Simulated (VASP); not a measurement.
# TiPd (P4/mmm) in VASP: a series of runs

Runs on TiPd. Level: PBEsol. Tasks: single point.

All numbers are computed with VASP 6.6.1; they aren't measurements. Logs are shortened: lines on timing, memory, paths and dates and some standing lists are left out, and cuts for length are marked.

## 1. The cell of the first run

Symmetry: P4/mmm, No. 123, tetragonal system. The conventional cell has a = 3.100 Å, b = 3.100 Å, c = 3.180 Å, α = 90.00°, β = 90.00°, γ = 90.00°. Within 3.6 Å of Ti (site symmetry 4/mmm) lie 8 Pd at 2.71 Å and 6 Ti at 3.10 to 3.18 Å. Pd (site symmetry 4/mmm) has 8 Ti at 2.71 Å and 6 Pd at 3.10 to 3.18 Å within 3.6 Å.

## 2. Single point, PBEsol (strain -0.025 along x and y, +0.000 along z)

INCAR reads:

```
SYSTEM = TiPd
  PREC = Accurate
  ENCUT = 520
  EDIFF = 1E-7
  ISMEAR = 0
  SIGMA = 0.15
  LREAL = .FALSE.
  LASPH = .TRUE.
  NELM = 60
  ALGO = Fast
  ISIF = 2
  LWAVE = .FALSE.
  LCHARG = .FALSE.
  GGA = PS
  NBANDS = 18
```

KPOINTS reads:

```
regular mesh
0
G
  16 16 16
  0 0 0
```

POSCAR reads:

```
TiPd
1.0
    3.1005000000      0.0000000000      0.0000000000
    0.0000000000      3.1005000000      0.0000000000
    0.0000000000      0.0000000000      3.1800000000
Ti Pd
1 1
Direct
    0.5000000000      0.5000000000      0.5000000000
    0.0000000000      0.0000000000      0.0000000000
```

Potentials or basis: VASP PAW PBE potentials, release 64 (Ti_sv, Pd).

Run with:

```bash
$ cat potpaw_PBE.64/Ti_sv/POTCAR potpaw_PBE.64/Pd/POTCAR > POTCAR
$ mpirun -np 1 vasp_std > vasp.out
```

OUTCAR:

```text
SYSTEM = TiPd
   PREC = Accurate
   ENCUT = 520
   EDIFF = 1E-7
   ISMEAR = 0
   LREAL = .FALSE.
   LASPH = .TRUE.
   NELM = 60
   ISIF = 2
   GGA = PS

 ion  position               nearest neighbor table
   1  0.500  0.500  0.500-   2 2.71   2 2.71   2 2.71   2 2.71   2 2.71   2 2.71   2 2.71   2 2.71

   2  0.000  0.000  0.000-   1 2.71   1 2.71   1 2.71   1 2.71   1 2.71   1 2.71   1 2.71   1 2.71

  LATTYP: Found a simple tetragonal cell.
 ALAT       =     3.1005000000
 C/A-ratio  =     1.0256410256

  Lattice vectors:

 A1 = (   3.1005000000,   0.0000000000,   0.0000000000)
 A2 = (   0.0000000000,   3.1005000000,   0.0000000000)
 A3 = (   0.0000000000,   0.0000000000,   3.1800000000)

Analysis of symmetry for initial positions (statically):
=====================================================================
 Subroutine PRICEL returns:
 Original cell was already a primitive cell.

 Routine SETGRP: Setting up the symmetry group for a
 simple tetragonal supercell.

 Subroutine GETGRP returns: Found 16 space group operations
 (whereof 16 operations were pure point group operations)
 out of a pool of 16 trial point group operations.

The static configuration has the point symmetry D_4h.

Analysis of symmetry for dynamics (positions and initial velocities):
=====================================================================
 Subroutine PRICEL returns:
 Original cell was already a primitive cell.

 Routine SETGRP: Setting up the symmetry group for a
 simple tetragonal supercell.

 Subroutine GETGRP returns: Found 16 space group operations
 (whereof 16 operations were pure point group operations)
 out of a pool of 16 trial point group operations.

The dynamic configuration has the point symmetry D_4h.

 Subroutine INISYM returns: Found 16 space group operations
 (whereof 16 operations are pure point group operations),
 and found     1 'primitive' translations

----------------------------------------------------------------------------------------

                                     Primitive cell

  volume of cell :      30.5697

  direct lattice vectors                    reciprocal lattice vectors
     3.100500000  0.000000000  0.000000000     0.322528624  0.000000000  0.000000000
     0.000000000  3.100500000  0.000000000     0.000000000  0.322528624  0.000000000
     0.000000000  0.000000000  3.180000000     0.000000000  0.000000000  0.314465409

  length of vectors
     3.100500000  3.100500000  3.180000000     0.322528624  0.322528624  0.314465409

  position of ions in fractional coordinates (direct lattice)
     0.500000000  0.500000000  0.500000000
     0.000000000  0.000000000  0.000000000

  ion indices of the primitive-cell ions
   primitive index   ion index
                 1           1
                 2           2

----------------------------------------------------------------------------------------

 KPOINTS: regular mesh

Automatic generation of k-mesh.
 Grid dimensions read from file:
 generate k-points for:   16   16   16

 Generating k-lattice:

  Cartesian coordinates                     Fractional coordinates (reciprocal lattice)
     0.020158039  0.000000000  0.000000000     0.062500000  0.000000000  0.000000000
     0.000000000  0.020158039  0.000000000     0.000000000  0.062500000  0.000000000
     0.000000000  0.000000000  0.019654088     0.000000000  0.000000000  0.062500000

  Length of vectors
     0.020158039  0.020158039  0.019654088

  Shift w.r.t. Gamma in fractional coordinates (k-lattice)
     0.000000000  0.000000000  0.000000000

 Subroutine IBZKPT returns following result:
 ===========================================

 Found    405 irreducible k-points:

 Following reciprocal coordinates:
            Coordinates               Weight
  0.000000  0.000000  0.000000      1.000000
  0.062500  0.000000  0.000000      4.000000
  0.125000  0.000000  0.000000      4.000000
  0.187500  0.000000  0.000000      4.000000
  0.250000  0.000000  0.000000      4.000000
  0.312500  0.000000  0.000000      4.000000
[... 16 lines left out ...]
  0.437500  0.125000  0.000000      8.000000
  0.500000  0.125000  0.000000      4.000000
 [... further k-points ...]
   k-points           NKPTS =    405   k-points in BZ     NKDIM =    405   number of bands    NBANDS=     18
   number of dos      NEDOS =    301   number of ions     NIONS =      2
   total plane-waves  NPLWV =  13824
   dimension x,y,z NGX =    24 NGY =   24 NGZ =   24
   dimension x,y,z NGXF=    48 NGYF=   48 NGZF=   48
   ions per type =               1   1
   NGX,Y,Z   is equivalent  to a cutoff of  12.87, 12.87, 12.55 a.u.
   NGXF,Y,Z  is equivalent  to a cutoff of  25.74, 25.74, 25.09 a.u.
 SYSTEM =  TiPd
   PREC   = accura    normal or accurate (medium, high low for compatibility)
   ISTART =      0    job   : 0-new  1-cont  2-samecut
   ICHARG =      2    charge: 1-file 2-atom 10-const
   ISPIN  =      1    spin polarized calculation?
   LNONCOLLINEAR =      F non collinear calculations
   LSORBIT =      F    spin-orbit coupling
   LASPH  =      T    aspherical Exc in radial PAW
   ENCUT  =  520.0 eV  38.22 Ry    6.18 a.u.   5.76  5.76  5.91*2*pi/ulx,y,z
   NELM   =     60;   NELMIN=  2; NELMDL= -5     # of ELM steps
   EDIFF  = 0.1E-06   stopping-criterion for ELM
   LREAL  =      F    real-space projection
   EDIFFG = 0.1E-05   stopping-criterion for IOM
   NSW    =      0    number of steps for IOM
   IBRION =     -1    ionic relax: 0-MD 1-quasi-New 2-CG
   NFREE  =      0    steps in history (QN), initial steepest desc. (CG)
   ISIF   =      2    stress and relaxation
   ISYM   =      2    0-nonsym 1-usesym 2-fastsym
   POTIM  = 0.5000    time-step for ionic-motion
   TEBEG  =    0.0;   TEEND  =   0.0 temperature during run
   PSTRESS=    0.0 pullay stress
   NELECT =      22.0000    total number of electrons
   NUPDOWN=      -1.0000    fix difference up-down
   EMIN   =  10.00;   EMAX   =-10.00  energy-range for DOS
   EFERMI =   0.00;   METHOD = LEGACY
   ISMEAR =     0;   SIGMA  =   0.15  broadening in eV -4-tet -1-fermi 0-gaus
   EFERMI_NEDOS =   21; number of points for ismear=-14 and -15
   IALGO  =     68    algorithm
   IMIX   =      4    mixing-type and parameters
     AMIX     =   0.40;   BMIX     =  1.00
     AMIX_MAG =   1.60;   BMIX_MAG =  1.00
  volume/ion in A,a.u.               =      15.28       103.15
  Fermi-wavevector in a.u.,A,eV,Ry     =   1.467075  2.772369 29.283926  2.152308
  Thomas-Fermi vector in A             =   2.582736
   LORBIT       =      0    0 simple, 1 ext, 2 COOP (PROOUT), +10 PAW based schemes
   GGA     = PS    functional components
   LHFCALC =     F    Hartree Fock is set to
   AEXX    =    0.0000 exact exchange contribution
   IVDW    =     0    specifies the selected vdW correction
   LEPSILON=     F    determine dielectric tensor
   LRPA    =     F    only Hartree local field effects (RPA)
 non-spin polarized calculation
 RMM-DIIS sequential band-by-band and
 Gauss-broadening in eV      SIGMA  =   0.15
  energy-cutoff  :      520.00
  volume of cell :       30.57
 maximum number of plane-waves:       852
 NGX is ok and might be reduce to    24
   NGX = 11   NGY = 11   NGZ = 11

 number of electron      22.0000003 magnetization

 Free energy of the ion-electron system (eV)
  ---------------------------------------------------
  ext. energy  EPLUGINS =         0.00000000
  ---------------------------------------------------
  free energy    TOTEN  =       -15.27343398 eV

  energy without entropy =      -15.23852980  energy(sigma->0) =      -15.25598189

 E-fermi :  10.2086     XC(G=0): -12.7269

 val. band max:       10.2070704661   @ k =   0.4375   0.0625   0.5000
 cond. band min:      10.2088288685   @ k =   0.3750   0.2500   0.3125
 fundamental gap:      0.0017584024
 Fermi energy:        10.2086289860

 k-point     1 :       0.0000    0.0000    0.0000
  band No.  band energies     occupation
      1     -47.0238      2.00000
      2     -23.2949      2.00000
      3     -23.2558      2.00000
      4     -23.2558      2.00000
      5       2.6129      2.00000
      6       4.7519      2.00000
[... 10 lines left out ...]
     17      18.6661      0.00000
     18      18.6661      0.00000

 k-point     2 :       0.0625    0.0000    0.0000
  band No.  band energies     occupation
      1     -47.0230      2.00000
      2     -23.2945      2.00000
      3     -23.2639      2.00000
      4     -23.2553      2.00000
      5       2.6885      2.00000
      6       4.7837      2.00000
[... 10 lines left out ...]
     17      18.3202      0.00000
     18      18.8614      0.00000

 k-point     3 :       0.1250    0.0000    0.0000
  band No.  band energies     occupation
      1     -47.0207      2.00000
      2     -23.2932      2.00000
      3     -23.2871      2.00000
      4     -23.2540      2.00000
      5       2.9110      2.00000
      6       4.8697      2.00000
[... 10 lines left out ...]
     17      18.6915      0.00000
     18      19.4067      0.00000

 k-point     4 :       0.1875    0.0000    0.0000
  band No.  band energies     occupation
      1     -47.0174      2.00000
      2     -23.3216      2.00000
      3     -23.2913      2.00000
      4     -23.2520      2.00000
      5       3.2664      2.00000
      6       5.0037      2.00000
[... 10 lines left out ...]
     17      19.5336      0.00000
     18      20.2168      0.00000

 k-point     5 :       0.2500    0.0000    0.0000
  band No.  band energies     occupation
      1     -47.0134      2.00000
      2     -23.3620      2.00000
      3     -23.2890      2.00000
      4     -23.2497      2.00000
      5       3.7273      2.00000
      6       5.1751      2.00000
[... 10 lines left out ...]
     17      20.5519      0.00000
     18      21.2129      0.00000

 k-point     6 :       0.3125    0.0000    0.0000
  band No.  band energies     occupation
      1     -47.0094      2.00000
      2     -23.4022      2.00000
      3     -23.2868      2.00000
      4     -23.2474      2.00000
      5       4.2429      2.00000
      6       5.3656      2.00000
[... 10 lines left out ...]
     17      21.6868      0.00000
     18      22.3356      0.00000

 k-point     7 :       0.3750    0.0000    0.0000
  band No.  band energies     occupation
      1     -47.0060      2.00000
      2     -23.4361      2.00000
      3     -23.2849      2.00000
      4     -23.2454      2.00000
      5       4.7248      2.00000
      6       5.5476      2.00000
[... 10 lines left out ...]
     17      22.8920      0.00000
     18      23.5414      0.00000

 k-point     8 :       0.4375    0.0000    0.0000
  band No.  band energies     occupation
      1     -47.0037      2.00000
      2     -23.4587      2.00000
      3     -23.2836      2.00000
      4     -23.2441      2.00000
      5       5.0588      2.00000
      6       5.6835      2.00000
[... 10 lines left out ...]
     17      24.1192      0.00000
     18      24.8555      0.00000
[... 229 lines left out ...]
     17      18.9081      0.00000
     18      20.0225      0.00000

 k-point    20 :       0.2500    0.1250    0.0000
  band No.  band energies     occupation
      1     -47.0106      2.00000
      2     -23.3587      2.00000
      3     -23.2866      2.00000
      4     -23.2791      2.00000
      5       3.9560      2.00000
      6       5.2807      2.00000
[... 10 lines left out ...]
     17      19.7214      0.00000
     18      20.9226      0.00000

 k-point    21 :       0.3125    0.1250    0.0000
  band No.  band energies     occupation
      1     -47.0067      2.00000
      2     -23.3982      2.00000
      3     -23.2841      2.00000
      4     -23.2762      2.00000
      5       4.4212      2.00000
      6       5.4481      2.00000
[... 10 lines left out ...]
     17      20.6072      0.00000
     18      21.9619      0.00000

 k-point    22 :       0.3750    0.1250    0.0000
  band No.  band energies     occupation
      1     -47.0034      2.00000
      2     -23.4315      2.00000
      3     -23.2819      2.00000
      4     -23.2737      2.00000
      5       4.8498      2.00000
      6       5.6104      2.00000
[... 10 lines left out ...]
     17      21.5004      0.00000
     18      23.0940      0.00000

 k-point    23 :       0.4375    0.1250    0.0000
  band No.  band energies     occupation
      1     -47.0012      2.00000
      2     -23.4537      2.00000
      3     -23.2805      2.00000
      4     -23.2721      2.00000
      5       5.1590      2.00000
      6       5.7506      2.00000
[... 10 lines left out ...]
     17      22.3484      0.00000
     18      24.2616      0.00000

 k-point    24 :       0.5000    0.1250    0.0000
  band No.  band energies     occupation
      1     -47.0004      2.00000
      2     -23.4614      2.00000
      3     -23.2800      2.00000
      4     -23.2715      2.00000
      5       5.2750      2.00000
      6       5.8531      2.00000
[... 10 lines left out ...]
     17      22.9029      0.00000
     18      23.7447      0.00000

 [... further k-points ...]

------------------------ aborting loop because EDIFF is reached ----------------------------------------

  FORCE on cell =-STRESS in cart. coord.  units (eV):
  Direction    XX          YY          ZZ          XY          YZ          ZX
  --------------------------------------------------------------------------------------
  -------------------------------------------------------------------------------------
  Total        0.0748320      0.0748320      0.2990833      0.0000000      0.0000000      0.0000000
  in kB        3.9219974      3.9219974     15.6751660      0.0000000      0.0000000      0.0000000
  external PRESSURE =       7.8397203 kB  Pullay stress =       0.0000000 kB

 VOLUME and BASIS-vectors are now :
 -----------------------------------------------------------------------------
  energy-cutoff  :      520.00
  volume of cell :       30.57
      direct lattice vectors                 reciprocal lattice vectors
     3.100500000  0.000000000  0.000000000     0.322528624  0.000000000  0.000000000
     0.000000000  3.100500000  0.000000000     0.000000000  0.322528624  0.000000000
     0.000000000  0.000000000  3.180000000     0.000000000  0.000000000  0.314465409

 POSITION                                       TOTAL-FORCE (eV/Angst)
 -----------------------------------------------------------------------------------
      1.55025      1.55025      1.59000         0.000000      0.000000      0.000000
      0.00000      0.00000      0.00000         0.000000      0.000000      0.000000
 -----------------------------------------------------------------------------------
    total drift:                                0.000000      0.000000     -0.000000

  FREE ENERGIE OF THE ION-ELECTRON SYSTEM (eV)
  ---------------------------------------------------
  free  energy   TOTEN  =       -15.2734339828 eV

  energy  without entropy=      -15.2385298036  energy(sigma->0) =      -15.25598189
```

It took 2.2 min on 1 thread of Intel Xeon 6975P-C (Granite Rapids), shared host; peak memory 0.34 GiB.

Results:

```yaml
Free_energy: -15.2734 eV
Pressure: 0.8 GPa
Band_gap_on_the_k_mesh: zero (bands 11 and 12 overlap by 2.38 eV)
```

Levels at points of the mesh, in eV from the Fermi level:
```
           k point  band 9  band 10  band 11  band 12  band 13  band 14
(0.00, 0.00, 0.00)   -3.21    -3.08     0.39     0.56     2.27     2.27
(0.50, 0.00, 0.00)   -3.46    -2.77    -0.94    -0.42     0.23     0.42
(0.50, 0.50, 0.00)   -1.94    -0.61     0.60     0.60     1.08     2.32
(0.00, 0.00, 0.50)   -3.43    -2.71    -1.00    -0.75     0.45     0.45
(0.50, 0.00, 0.50)   -2.05    -0.80     0.39     0.43     0.85     2.30
(0.50, 0.50, 0.50)   -1.90    -1.87    -1.79    -1.79     2.41     2.54
```

Caveat: the cell differs from its parent crystal (strain -0.025 along x and y, +0.000 along z); the PAW data sets were made with another functional, which shifts forces and pressure a little.

(Continued in part 2 of 2.)
